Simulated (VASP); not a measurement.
# YCo2B2 (I4/mmm) in VASP: single point with PBEsol

Aim: the single point of YCo2B2 with PBEsol.

Program: VASP 6.6.1. These are calculated values, not measurements. Logs are shortened: lines on timing, memory, paths and dates and some standing lists are left out, and cuts for length are marked.

## 1. The cell of the first run

Symmetry: I4/mmm, No. 139, tetragonal system. Conventional cell: a = 3.590 Å, b = 3.590 Å, c = 9.768 Å, α = 90.00°, β = 90.00°, γ = 90.00°. Within 3.9 Å of Y (site symmetry 4/mmm) lie 10 B at 2.98 to 3.33 Å and 8 Co at 3.03 Å and 4 Y at 3.59 Å. Within 2.7 Å of Co (site symmetry -4m2) lie 4 B at 2.00 Å and 4 Co at 2.54 Å. Within 2.7 Å of B (site symmetry 4mm) lie 4 Co at 2.00 Å.

## 2. Single point, PBEsol (12.59 Å³/atom)

Contents of INCAR:

```
  PREC = Accurate
  ENCUT = 520
  EDIFF = 1E-7
  ISMEAR = 0
  SIGMA = 0.1
  LREAL = F
  LASPH = T
  NELM = 80
  ALGO = Fast
  ISIF = 2
  LWAVE = F
  LCHARG = T
  GGA = PS
  LELF = T
  LVHAR = T
  NBANDS = 26
```

Contents of KPOINTS:

```
regular mesh
0
Gamma
  14 14 14
```

Contents of POSCAR:

```
YCo2B2
1.0
   -1.7948808038      1.7948808038      4.8840199458
    1.7948808038     -1.7948808038      4.8840199458
    1.7948808038      1.7948808038     -4.8840199458
Y Co B
1 2 2
Direct
    0.0000000000      0.0000000000      0.0000000000
    0.7500000000      0.2500000000      0.5000000000
    0.2500000000      0.7500000000      0.5000000000
    0.3404874827      0.3404874827      0.0000000000
    0.6595125173      0.6595125173      0.0000000000
```

Potentials or basis: VASP PAW PBE potentials, release 64 (Y_sv, Co, B).

The run is started by

```console
$ cat potpaw_PBE.64/Y_sv/POTCAR potpaw_PBE.64/Co/POTCAR potpaw_PBE.64/B/POTCAR > POTCAR
$ mpirun -np 1 vasp_std > vasp.out
```

OUTCAR:

```text
PREC = Accurate
   ENCUT = 520
   EDIFF = 1E-7
   ISMEAR = 0
   LREAL = F
   LASPH = T
   NELM = 80
   ISIF = 2
   GGA = PS

 ion  position               nearest neighbor table
   1  0.000  0.000  0.000-   5 2.98   4 2.98   5 2.98   4 2.98   5 2.98   4 2.98   4 2.98   5 2.98
                             2 3.03   3 3.03   2 3.03   3 3.03   2 3.03   2 3.03   3 3.03   3 3.03
   2  0.750  0.250  0.500-   4 2.00   5 2.00   4 2.00   5 2.00   3 2.54   3 2.54   3 2.54   3 2.54
                             1 3.03   1 3.03   1 3.03   1 3.03
   3  0.250  0.750  0.500-   4 2.00   5 2.00   4 2.00   5 2.00   2 2.54   2 2.54   2 2.54   2 2.54
                             1 3.03   1 3.03   1 3.03   1 3.03
   4  0.340  0.340  0.000-   2 2.00   3 2.00   3 2.00   2 2.00   1 2.98   1 2.98   1 2.98   1 2.98

   5  0.660  0.660  0.000-   3 2.00   2 2.00   2 2.00   3 2.00   1 2.98   1 2.98   1 2.98   1 2.98

  LATTYP: Found a body centered tetragonal cell.
 ALAT       =     3.5897616076
 C/A-ratio  =     2.7210831691

  Lattice vectors:

 A1 = (  -1.7948808038,   1.7948808038,   4.8840199458)
 A2 = (   1.7948808038,  -1.7948808038,   4.8840199458)
 A3 = (   1.7948808038,   1.7948808038,  -4.8840199458)

Analysis of symmetry for initial positions (statically):
=====================================================================
 Subroutine PRICEL returns:
 Original cell was already a primitive cell.

 Routine SETGRP: Setting up the symmetry group for a
 body centered tetragonal supercell.

 Subroutine GETGRP returns: Found 16 space group operations
 (whereof 16 operations were pure point group operations)
 out of a pool of 16 trial point group operations.

The static configuration has the point symmetry D_4h.

Analysis of symmetry for dynamics (positions and initial velocities):
=====================================================================
 Subroutine PRICEL returns:
 Original cell was already a primitive cell.

 Routine SETGRP: Setting up the symmetry group for a
 body centered tetragonal supercell.

 Subroutine GETGRP returns: Found 16 space group operations
 (whereof 16 operations were pure point group operations)
 out of a pool of 16 trial point group operations.

The dynamic configuration has the point symmetry D_4h.

 Subroutine INISYM returns: Found 16 space group operations
 (whereof 16 operations are pure point group operations),
 and found     1 'primitive' translations

----------------------------------------------------------------------------------------

[... 103 lines left out ...]
   NFREE  =      0    steps in history (QN), initial steepest desc. (CG)
   ISIF   =      2    stress and relaxation
   ISYM   =      2    0-nonsym 1-usesym 2-fastsym
   POTIM  = 0.5000    time-step for ionic-motion
   TEBEG  =    0.0;   TEEND  =   0.0 temperature during run
   PSTRESS=    0.0 pullay stress
   NELECT =      35.0000    total number of electrons
   NUPDOWN=      -1.0000    fix difference up-down
   EMIN   =  10.00;   EMAX   =-10.00  energy-range for DOS
   EFERMI =   0.00;   METHOD = LEGACY
   ISMEAR =     0;   SIGMA  =   0.10  broadening in eV -4-tet -1-fermi 0-gaus
   EFERMI_NEDOS =   21; number of points for ismear=-14 and -15
   IALGO  =     68    algorithm
   IMIX   =      4    mixing-type and parameters
     AMIX     =   0.40;   BMIX     =  1.00
     AMIX_MAG =   1.60;   BMIX_MAG =  1.00
  volume/ion in A,a.u.               =      12.59        84.94
  Fermi-wavevector in a.u.,A,eV,Ry     =   1.346257  2.544057 24.659305  1.812408
  Thomas-Fermi vector in A             =   2.474104
   LORBIT       =      0    0 simple, 1 ext, 2 COOP (PROOUT), +10 PAW based schemes
   GGA     = PS    functional components
   LHFCALC =     F    Hartree Fock is set to
   AEXX    =    0.0000 exact exchange contribution
   IVDW    =     0    specifies the selected vdW correction
   LEPSILON=     F    determine dielectric tensor
   LRPA    =     F    only Hartree local field effects (RPA)
 non-spin polarized calculation
 RMM-DIIS sequential band-by-band and
 Gauss-broadening in eV      SIGMA  =   0.10
  energy-cutoff  :      520.00
  volume of cell :       62.94
 maximum number of plane-waves:      1716
 NGX is ok and might be reduce to    42
   NGX = 21   NGY = 21   NGZ = 21

 number of electron      35.0000001 magnetization

 Free energy of the ion-electron system (eV)
  ---------------------------------------------------
  ext. energy  EPLUGINS =         0.00000000
  ---------------------------------------------------
  free energy    TOTEN  =       -39.26911958 eV

  energy without entropy =      -39.26082832  energy(sigma->0) =      -39.26497395

 E-fermi :   6.5123     XC(G=0): -11.8295

 val. band max:        6.5105608682   @ k =  -0.2857   0.0714   0.0000
 cond. band min:       6.5143796104   @ k =   0.0000   0.0000   0.0000
 fundamental gap:      0.0038187422
 Fermi energy:         6.5122772798

 k-point     1 :       0.0000    0.0000    0.0000
  band No.  band energies     occupation
      1     -35.8056      2.00000
      2     -15.8044      2.00000
      3     -15.7230      2.00000
      4     -15.7230      2.00000
      5      -3.7401      2.00000
      6      -0.1053      2.00000
[... 685 lines left out ...]
     25      11.7237      0.00000
     26      12.1202      0.00000

 [... further k-points ...]

------------------------ aborting loop because EDIFF is reached ----------------------------------------

  FORCE on cell =-STRESS in cart. coord.  units (eV):
  Direction    XX          YY          ZZ          XY          YZ          ZX
  --------------------------------------------------------------------------------------
  -------------------------------------------------------------------------------------
  Total       -4.6520142     -4.6520142     -4.7026668      0.0000000      0.0000000      0.0000000
  in kB     -118.4248834   -118.4248834   -119.7143309      0.0000000      0.0000000      0.0000000
  external PRESSURE =    -118.8546992 kB  Pullay stress =       0.0000000 kB

 VOLUME and BASIS-vectors are now :
 -----------------------------------------------------------------------------
  energy-cutoff  :      520.00
  volume of cell :       62.94
      direct lattice vectors                 reciprocal lattice vectors
    -1.794880804  1.794880804  4.884019946     0.000000000  0.278570030  0.102374684
     1.794880804 -1.794880804  4.884019946     0.278570030  0.000000000  0.102374684
     1.794880804  1.794880804 -4.884019946     0.278570030  0.278570030  0.000000000

 POSITION                                       TOTAL-FORCE (eV/Angst)
 -----------------------------------------------------------------------------------
      0.00000      0.00000      0.00000        -0.000000     -0.000000      0.000000
      0.00000      1.79488      2.44201        -0.000000     -0.000000      0.000000
      1.79488      0.00000      2.44201        -0.000000     -0.000000      0.000000
      0.00000      0.00000      3.32590         0.000000      0.000000      0.012605
      0.00000      0.00000      6.44214         0.000000      0.000000     -0.012605
 -----------------------------------------------------------------------------------
    total drift:                               -0.000000     -0.000000      0.000000

  FREE ENERGIE OF THE ION-ELECTRON SYSTEM (eV)
  ---------------------------------------------------
  free  energy   TOTEN  =       -39.2691195842 eV

  energy  without entropy=      -39.2608283203  energy(sigma->0) =      -39.26497395
```

stdout:

```text
[... 54 lines left out ...]
```

It took 79 min on 1 thread of Intel Xeon 8259CL, shared host; peak memory 0.62 GiB.

What came out:

| Property | Result |
| --- | --- |
| Free energy | -39.2691 eV |
| Pressure | -11.9 GPa |
| Largest force | 0.013 eV/Å |
| Band gap on the k mesh | zero (an odd number of electrons rules out a gap without spin polarisation) |

Forces on the atoms (eV/Å):
```
Y    0.000  0.000  0.000
Co   0.000  0.000  0.000
Co   0.000  0.000  0.000
B    0.000  0.000  0.013
B    0.000  0.000 -0.013
```

Caveat: the cell stands under tension; the PAW data sets were made with another functional, which shifts forces and pressure a little; the run has no spin polarisation.
